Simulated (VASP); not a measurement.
## Bi2Te3 (Tellurobismuthite): the relaxed cell at several levels

Which functional gives the lattice of Bi2Te3 (Tellurobismuthite) as experiment finds it, and is a dearer one worth its cost? The levels: PBE, LDA, r2SCAN and PBE + D3(BJ). LASPH is on for some levels and off for others; the table marks which. The start is a cell from a database of measured crystal structures.

Program: VASP 6.6.1. Level of theory: PBE; plane waves and PAW (Bi_d, Te), in the first sound run; inputs show where later runs differ. Results are calculated unless marked as measured.

**What experiment says.**

For Bi2Te3, rhombohedral tetradymite-type layered structure (powder from self-flux grown single crystal, 300 K), “Unexplored photoluminescence from bulk and mechanically exfoliated few layers of Bi2Te3” (2018, pmc:6004008) gives, by powder XRD, Rietveld refinement: lattice constant a (a, hexagonal setting) 4.3866 ± 0.0002 Å [measurement temperature not stated; room temperature presumed]; lattice constant c (c, hexagonal setting) 30.4978 ± 0.0013 Å [measurement temperature not stated; room temperature presumed].

The database entry behind the starting cell differs from later determinations by our own check (a about 0.25 % long), so it need not match the best structure at ambient conditions.

## Step 1: The structure

Before any relaxation, the start is as follows. Symmetry: R-3m, No. 166, trigonal system. Conventional cell: a = 4.395 Å, b = 4.395 Å, c = 30.440 Å, α = 90.00°, β = 90.00°, γ = 120.00°. Nearest to Bi lie 6 Te at 3.07 to 3.26 Å. Te has 6 Bi at 3.26 Å nearest. Nearest to Te lie 3 Bi at 3.07 Å. Farther neighbours and most contacts between anions are not listed.

As a file:

```cif
data_structure
_symmetry_space_group_name_H-M 'R-3m:H'
_symmetry_Int_Tables_number 166
_cell_length_a 4.3950
_cell_length_b 4.3950
_cell_length_c 30.4400
_cell_angle_alpha 90.000
_cell_angle_beta 90.000
_cell_angle_gamma 120.000
_cell_volume 509.21
loop_
_atom_site_label
_atom_site_type_symbol
_atom_site_symmetry_multiplicity
_atom_site_Wyckoff_symbol
_atom_site_fract_x
_atom_site_fract_y
_atom_site_fract_z
_atom_site_occupancy
Bi1 Bi 6 c 0.66667 0.33333 0.73379 1
Te1 Te 3 a 0.00000 0.00000 0.00000 1
Te2 Te 6 c 0.00000 0.00000 0.79030 1
```

## Step 2: Relaxation with PBE

The start need not lie at this functional's minimum. ISIF = 3 frees volume, shape and positions, and EDIFFG sets the threshold on forces and stress at which the search stops. PBE, the usual starting point, adds the gradient of the density.

Contents of INCAR:

```
SYSTEM = Bi2Te3
PREC = Accurate
ENCUT = 520
EDIFF = 1E-06
NELM = 100
ISMEAR = -1
SIGMA = 0.05
LREAL = .FALSE.
ALGO = Normal
GGA = PE
NBANDS = 30
LORBIT = 11
LWAVE = .FALSE.
LCHARG = .FALSE.
KPAR = 2
IBRION = 2
NSW = 60
ISIF = 3
EDIFFG = -0.01
```

Contents of POSCAR:

```
Bi2Te3
1.0
   -2.1975000000      3.8061816496      0.0000000000
    2.1975000000      3.8061816496      0.0000000000
   -2.1975000000     -1.2687272165    -10.1466666667
Bi Te
2 3
Direct
    0.4004600000      0.1990800000      0.7986200000
    0.5995400000      0.8009200000      0.2013800000
    0.0000000000      0.0000000000      0.0000000000
    0.7903000000      0.4194000000      0.6291000000
    0.2097000000      0.5806000000      0.3709000000
```

Contents of KPOINTS:

```
Automatic mesh
0
Gamma
6 6 6
0 0 0
```

The projector-augmented-wave data sets are Bi_d and Te (PBE family, release 64).

Command:

```
> mpirun -np 2 vasp_std
```

Output:

```text
[banner, memory and clock lines left out]
running    2 mpi-ranks, on    1 nodes
 distrk:  each k-point on    1 cores,    2 groups
 distr:  one band on    1 cores,    1 groups

 POSCAR found type information on POSCAR BiTe
 POSCAR found :  2 types and       5 ions
 LDA part: xc-table for (Slater+PW92), standard interpolation
 POSCAR, INCAR and KPOINTS ok, starting setup
 FFT: planning ... GRIDC
 FFT: planning ... GRID_SOFT
 FFT: planning ... GRID
 WAVECAR not read
 entering main loop
       N       E                     dE             d eps       ncg     rms          rms(c)
DAV:   1     0.438706217195E+03    0.43871E+03   -0.21974E+04  1920   0.155E+03
DAV:   2     0.308404664372E+02   -0.40787E+03   -0.39406E+03  2016   0.393E+02
DAV:   3    -0.164334874241E+02   -0.47274E+02   -0.45073E+02  2470   0.145E+02
DAV:   4    -0.185060249049E+02   -0.20725E+01   -0.20552E+01  2148   0.315E+01
DAV:   5    -0.186099997130E+02   -0.10397E+00   -0.10391E+00  2806   0.724E+00    0.762E+00
DAV:   6    -0.183255958081E+02    0.28440E+00   -0.46482E-01  2330   0.491E+00    0.577E+00
DAV:   7    -0.183357868277E+02   -0.10191E-01   -0.24454E-01  2404   0.219E+00    0.115E+00
DAV:   8    -0.183366535753E+02   -0.86675E-03   -0.30143E-02  2172   0.106E+00    0.633E-01
DAV:   9    -0.183365892203E+02    0.64355E-04   -0.28834E-03  2194   0.379E-01    0.377E-01
DAV:  10    -0.183369432354E+02   -0.35402E-03   -0.98770E-04  2136   0.157E-01    0.861E-02
DAV:  11    -0.183369843055E+02   -0.41070E-04   -0.67266E-05  2534   0.517E-02    0.455E-02
DAV:  12    -0.183369925433E+02   -0.82378E-05   -0.15409E-05  1874   0.194E-02    0.211E-02
DAV:  13    -0.183369932480E+02   -0.70469E-06   -0.58519E-06  1850   0.120E-02
   1 F= -.18336993E+02 E0= -.18336846E+02  d E =-.183370E+02
 curvature:   0.00 expect dE= 0.000E+00 dE for cont linesearch  0.000E+00
 trial: gam= 0.00000 g(F)=  0.214E-02 g(S)=  0.119E+00 ort = 0.000E+00 (trialstep = 0.100E+01)
 search vector abs. value=  0.121E+00
 bond charge predicted
       N       E                     dE             d eps       ncg     rms          rms(c)
DAV:   1    -0.196279733901E+02   -0.12910E+01   -0.40514E+01  2428   0.735E+01    0.611E+00
DAV:   2    -0.186077396247E+02    0.10202E+01   -0.20329E+00  2380   0.165E+01    0.262E+00
DAV:   3    -0.183617627128E+02    0.24598E+00   -0.86670E-01  2428   0.942E+00    0.445E-01
DAV:   4    -0.183614743832E+02    0.28833E-03   -0.32750E-02  2702   0.128E+00    0.465E-01
DAV:   5    -0.183610502354E+02    0.42415E-03   -0.30374E-03  2398   0.404E-01    0.251E-01
DAV:   6    -0.183610056086E+02    0.44627E-04   -0.69099E-04  2500   0.153E-01    0.682E-02
DAV:   7    -0.183610100963E+02   -0.44876E-05   -0.42812E-05  2468   0.614E-02    0.286E-02
DAV:   8    -0.183610161464E+02   -0.60501E-05   -0.50405E-06  1808   0.124E-02    0.841E-03
DAV:   9    -0.183610192142E+02   -0.30678E-05   -0.14082E-06  1290   0.114E-02    0.233E-03
DAV:  10    -0.183610192783E+02   -0.64128E-07   -0.35376E-07  1140   0.537E-03
   2 F= -.18361019E+02 E0= -.18360900E+02  d E =-.240260E-01
[... from here on, the cycles between the ionic steps are left out ...]
   3 F= -.18373693E+02 E0= -.18373564E+02  d E =-.366993E-01
   4 F= -.18373676E+02 E0= -.18373548E+02  d E =-.366823E-01
   5 F= -.18376360E+02 E0= -.18376225E+02  d E =-.268404E-02
   6 F= -.18380181E+02 E0= -.18380023E+02  d E =-.650524E-02
   7 F= -.18382993E+02 E0= -.18382845E+02  d E =-.281191E-02
   8 F= -.18387532E+02 E0= -.18387415E+02  d E =-.735134E-02
   9 F= -.18388958E+02 E0= -.18388848E+02  d E =-.142605E-02
  10 F= -.18391133E+02 E0= -.18391038E+02  d E =-.360067E-02
  11 F= -.18390798E+02 E0= -.18390728E+02  d E =-.326629E-02
  12 F= -.18391733E+02 E0= -.18391650E+02  d E =-.420134E-02
  13 F= -.18392403E+02 E0= -.18392325E+02  d E =-.669347E-03
  14 F= -.18394019E+02 E0= -.18393955E+02  d E =-.228576E-02
  15 F= -.18395583E+02 E0= -.18395541E+02  d E =-.384950E-02
  16 F= -.18395678E+02 E0= -.18395640E+02  d E =-.394422E-02
  17 F= -.18395855E+02 E0= -.18395814E+02  d E =-.177777E-03
  18 F= -.18395856E+02 E0= -.18395816E+02  d E =-.178753E-03
 curvature:  -1.06 expect dE=-0.124E-03 dE for cont linesearch -0.455E-06
 trial: gam= 0.47675 g(F)=  0.889E-06 g(S)=  0.117E-03 ort =-0.133E-04 (trialstep = 0.142E+01)
 search vector abs. value=  0.199E-03
 bond charge predicted
       N       E                     dE             d eps       ncg     rms          rms(c)
DAV:   1    -0.183975006751E+02   -0.16440E-02   -0.95775E-02  2870   0.245E+00    0.233E-01
DAV:   2    -0.183962339607E+02    0.12667E-02   -0.30343E-03  2352   0.577E-01    0.106E-01
DAV:   3    -0.183959186632E+02    0.31530E-03   -0.85855E-04  2544   0.289E-01    0.353E-02
DAV:   4    -0.183958957367E+02    0.22926E-04   -0.11219E-04  2668   0.908E-02    0.175E-02
DAV:   5    -0.183958920569E+02    0.36798E-05   -0.12379E-05  2422   0.302E-02    0.832E-03
DAV:   6    -0.183958910262E+02    0.10307E-05   -0.19434E-06  1208   0.110E-02    0.257E-03
DAV:   7    -0.183958909514E+02    0.74830E-07   -0.36426E-07  1032   0.594E-03
  19 F= -.18395891E+02 E0= -.18395848E+02  d E =-.345485E-04
 trial-energy change:   -0.000035  1 .order   -0.000037   -0.000158    0.000083
 step:   0.9314(harm=  0.9314)  dis= 0.00111  next Energy=   -18.395908 (dE=-0.518E-04)
 reached required accuracy - stopping structural energy minimisation
```

Run time: 8.6 min. Hardware: 2 MPI ranks of Intel Xeon 6975P-C (Granite Rapids), shared host; peak memory 0.8 GiB.

The logs omit lines about the potential files and the build; timing stands in the text.

OUTCAR, selected parts (step 2):

```text
ion  position               nearest neighbor table
   1  0.400  0.199  0.799-   4 3.07   4 3.07   4 3.07   3 3.26   3 3.26   3 3.26
   2  0.600  0.801  0.201-   5 3.07   5 3.07   5 3.07   3 3.26   3 3.26   3 3.26
   3  0.000  0.000  0.000-   1 3.26   2 3.26   2 3.26   1 3.26   2 3.26   1 3.26
   4  0.790  0.419  0.629-   1 3.07   1 3.07   1 3.07   5 3.65   5 3.65   5 3.65
   5  0.210  0.581  0.371-   2 3.07   2 3.07   2 3.07   4 3.65   4 3.65   4 3.65

  LATTYP: Found a trigonal (rhomboedric) cell.
 ALAT       =    10.4591356930
 COS(alpha) =     0.9117131202

 Subroutine GETGRP returns: Found 12 space group operations
 (whereof 12 operations were pure point group operations)

The static configuration has the point symmetry D_3d.

 Found     32 irreducible k-points:

   k-points           NKPTS =     32   k-points in BZ     NKDIM =     32   number of bands    NBANDS=     30

   dimension x,y,z NGX =    36 NGY =   36 NGZ =   80
   dimension x,y,z NGXF=    72 NGYF=   72 NGZF=  160

   ENCUT  =  520.0 eV  38.22 Ry    6.18 a.u.   8.17  8.17 19.45*2*pi/ulx,y,z

   NELECT =      48.0000    total number of electrons

 k-points in reciprocal lattice and weights: Automatic mesh
   0.00000000  0.00000000  0.00000000       0.005
   0.16666667  0.00000000  0.00000000       0.028
   0.33333333 -0.00000000 -0.00000000       0.028
   0.50000000 -0.00000000  0.00000000       0.014
   0.00000000  0.16666667  0.00000000       0.028
   0.33333333  0.16666667  0.00000000       0.028
   0.50000000  0.16666667  0.00000000       0.056
  -0.33333333  0.16666667  0.00000000       0.056
  -0.16666667  0.16666667  0.00000000       0.056
[...]
-0.16666667  0.16666667  0.33333333       0.028
   0.00000000  0.00000000  0.50000000       0.005

 average (electrostatic) potential at core
       1-106.0108       2-106.0108       3 -88.7350       4 -88.9059       5 -88.9059

 E-fermi :   5.3986

 k-point     1 :       0.0000    0.0000    0.0000
  band No.  band energies     occupation
    ...
     20       3.8253      2.00000
     21       3.8253      2.00000
     22       4.5174      2.00000
     23       4.5174      2.00000
     24       5.1487      1.98658
     25       5.6279      0.02019
     26       6.1890      0.00000
     27       6.1890      0.00000
     28       7.1783      0.00000
     29       7.3822      0.00000
    ...

 k-point     2 :       0.1667    0.0000    0.0000
  band No.  band energies     occupation
    ...
     20       3.6352      2.00000
     21       4.1366      2.00000
     22       4.3034      2.00000
     23       4.4440      2.00000
     24       4.7476      2.00000
     25       6.4576      0.00000
     26       6.6481      0.00000
     27       6.7984      0.00000
     28       7.3519      0.00000
     29       7.5004      0.00000
    ...

 k-point     3 :       0.3333   -0.0000   -0.0000
  band No.  band energies     occupation
    ...
     20       2.9863      2.00000
     21       3.0582      2.00000
     22       4.1019      2.00000
     23       4.4605      2.00000
     24       4.6221      2.00000
     25       6.2153      0.00000
     26       6.8219      0.00000
     27       7.1699      0.00000
     28       8.0259      0.00000
     29       8.3706      0.00000
    ...

  Total       -0.0300516     -0.0300516     -0.0172050     -0.0000000      0.0000000     -0.0000000
  in kB       -0.2646215     -0.2646215     -0.1514998     -0.0000000      0.0000000     -0.0000000
  external PRESSURE =      -0.2269143 kB  Pullay stress =       0.0000000 kB

  energy-cutoff  :      520.00
  volume of cell :      181.95
      direct lattice vectors                 reciprocal lattice vectors
    -2.223736849  3.851625205 -0.000000000    -0.224846748  0.129815331  0.031382156
     2.223736849  3.851625205 -0.000000000     0.224846748  0.129815331 -0.062764312
    -2.223736849 -1.283875068-10.621747363     0.000000000 -0.000000000 -0.094146468

 POSITION                                       TOTAL-FORCE (eV/Angst)
 -----------------------------------------------------------------------------------
     -2.22374      1.28388     -8.56957         0.000000      0.000000     -0.006730
      0.00000      5.13550     -2.05218        -0.000000     -0.000000      0.006730
     -0.00000      0.00000     -0.00000         0.000000     -0.000000      0.000000
     -2.22374      3.85163     -6.84510         0.000000      0.000000     -0.000581
     -0.00000      2.56775     -3.77665        -0.000000     -0.000000      0.000581
 -----------------------------------------------------------------------------------
    total drift:                                0.000000      0.000000      0.000000

  FREE ENERGIE OF THE ION-ELECTRON SYSTEM (eV)
  ---------------------------------------------------
  free  energy   TOTEN  =       -18.3958909514 eV

  energy  without entropy=      -18.3958041096  energy(sigma->0) =      -18.39584753

 reached required accuracy - stopping structural energy minimisation

 total charge
# of ion       s       p       d       tot
------------------------------------------
    1        1.602   1.106   9.942  12.650
    2        1.602   1.106   9.942  12.650
    3        1.382   1.970   0.020   3.372
    4        1.400   1.915   0.019   3.334
    5        1.400   1.915   0.019   3.334
--------------------------------------------------
tot          7.386   8.012  19.943  35.341

[... 3 further parts left out ...]
```

CONTCAR:

```
Bi2Te3
   1.00000000000000
    -2.2237368489795579    3.8516252050619753   -0.0000000000005948
     2.2237368489795579    3.8516252050619753   -0.0000000000005947
    -2.2237368489795579   -1.2838750683186917  -10.6217473627247472
  Bi              Te
     2     3
Direct
     0.3977351849444646    0.2045296301110784    0.8067944451666137
     0.6022648150555353    0.7954703698889218    0.1932055548333862
     0.0000000000000000    0.0000000000000000    0.0000000000000000
     0.7851860857622109    0.4296278284755856    0.6444417427133746
     0.2148139142377892    0.5703721715244144    0.3555582572866253
```

The gap is read on the k-mesh alone, so it is an upper bound where the band edges lie off the mesh. The bonds form layers, held to each other by dispersion, which PBE lacks, so the spacing between them is unreliable. The run keeps the 12 symmetry operations of its start, so it cannot find a distortion of lower symmetry.

Step by step:

| step | energy less that of the first step (eV) | largest force (eV/Å) | pressure (GPa) | volume (Å³) |
| --- | --- | --- | --- | --- |
| 1 | 0.0000 | 0.1286 | 1.91 | 169.74 |
| 2 | -0.0240 | 0.3163 | -0.98 | 179.87 |
| 3 | -0.0367 | 0.1775 | 0.03 | 176.00 |
| 4 | -0.0367 | 0.1825 | -0.01 | 176.12 |
| 5 | -0.0394 | 0.1471 | -0.03 | 176.51 |
| 6 | -0.0432 | 0.1171 | -0.06 | 177.67 |
| 7 | -0.0460 | 0.0993 | 0.05 | 177.50 |
| 8 | -0.0505 | 0.0444 | 0.38 | 176.99 |
| 9 | -0.0520 | 0.0239 | 0.29 | 177.43 |
| 10 | -0.0541 | 0.0498 | 0.08 | 178.46 |
| 11 | -0.0538 | 0.1349 | -0.31 | 180.53 |
| 12 | -0.0547 | 0.0878 | -0.09 | 179.38 |
| 13 | -0.0554 | 0.0824 | -0.09 | 179.60 |
| 14 | -0.0570 | 0.0664 | -0.08 | 180.24 |
| 15 | -0.0586 | 0.0382 | -0.04 | 181.51 |
| 16 | -0.0587 | 0.0304 | -0.02 | 181.88 |
| 17 | -0.0589 | 0.0013 | 0.05 | 181.61 |
| 18 | -0.0589 | 0.0030 | 0.05 | 181.62 |
| 19 | -0.0589 | 0.0067 | -0.02 | 181.95 |

| conventional cell, symmetrised | before | after | change |
| --- | --- | --- | --- |
| a (Å) | 4.395 | 4.447 | +1.2 % |
| b (Å) | 4.395 | 4.447 | +1.2 % |
| c (Å) | 30.440 | 31.865 | +4.7 % |
| volume (Å³/atom) | 33.95 | 36.39 | +7.2 % |

The atoms that moved most (Å, as changes of fractional coordinates times the final cell):

| atom | dx | dy | dz | length |
| --- | --- | --- | --- | --- |
| Te5 | 0.000 | 0.000 | 0.163 | 0.163 |
| Te4 | 0.000 | 0.000 | -0.163 | 0.163 |
| Bi1 | 0.000 | 0.000 | -0.087 | 0.087 |
| Bi2 | 0.000 | 0.000 | 0.087 | 0.087 |

The relaxed structure:

```xyz
5
Lattice="-2.2237 3.8516 0.0000 2.2237 3.8516 0.0000 -2.2237 -1.2839 -10.6217" Properties=species:S:1:pos:R:3 pbc="T T T"
Bi   -2.2237    1.2839   -8.5696
Bi    0.0000    5.1355   -2.0522
Te    0.0000    0.0000    0.0000
Te   -2.2237    3.8516   -6.8451
Te    0.0000    2.5678   -3.7767
```

Numbers from this step:

```
electrons                       : 48
bands                           : 30
irreducible k-points            : 32
symmetry operations             : 12
free energy (TOTEN)             : -18.40 eV
Fermi energy                    : 5.399 eV
pressure                        : -0.02269 GPa
metallic                        : no
valence top at k                : 0, 0, 0
conduction bottom at k          : 0, 0, 0
least direct gap at k           : 0, 0, 0
SCF cycles over all ionic steps : 141
gap on the k-mesh               : 0.4792 eV
least direct gap on the k-mesh  : 0.4792 eV
```

It ends with a largest force of 0.007 eV/Å and a pressure of -0.02 GPa. The volume lies +7.2 % from that of the database's start. The conventional cell has a = 4.447 and c = 31.865 Å.

(Part 1 of 3 ends here.)

[Lines on the potential files, build, host, timing and source positions are cut from VASP's logs without a mark.]

[Logs are printed without paths, hosts, clocks, repeated set-up lines and the standing remarks that a program may print on its own settings, such as how far it seeks lower states.]

[Hosts, paths, dates, database ids (printed as entryN), source tags and the programs' standing remarks are cut or masked in the printed files.]

[A measured line is paired with the nearest computed mode of its activity, which favours agreement.]

[In band tables of VASP the shares of atoms and orbitals are scaled to a sum of 1 inside the atoms' spheres.]
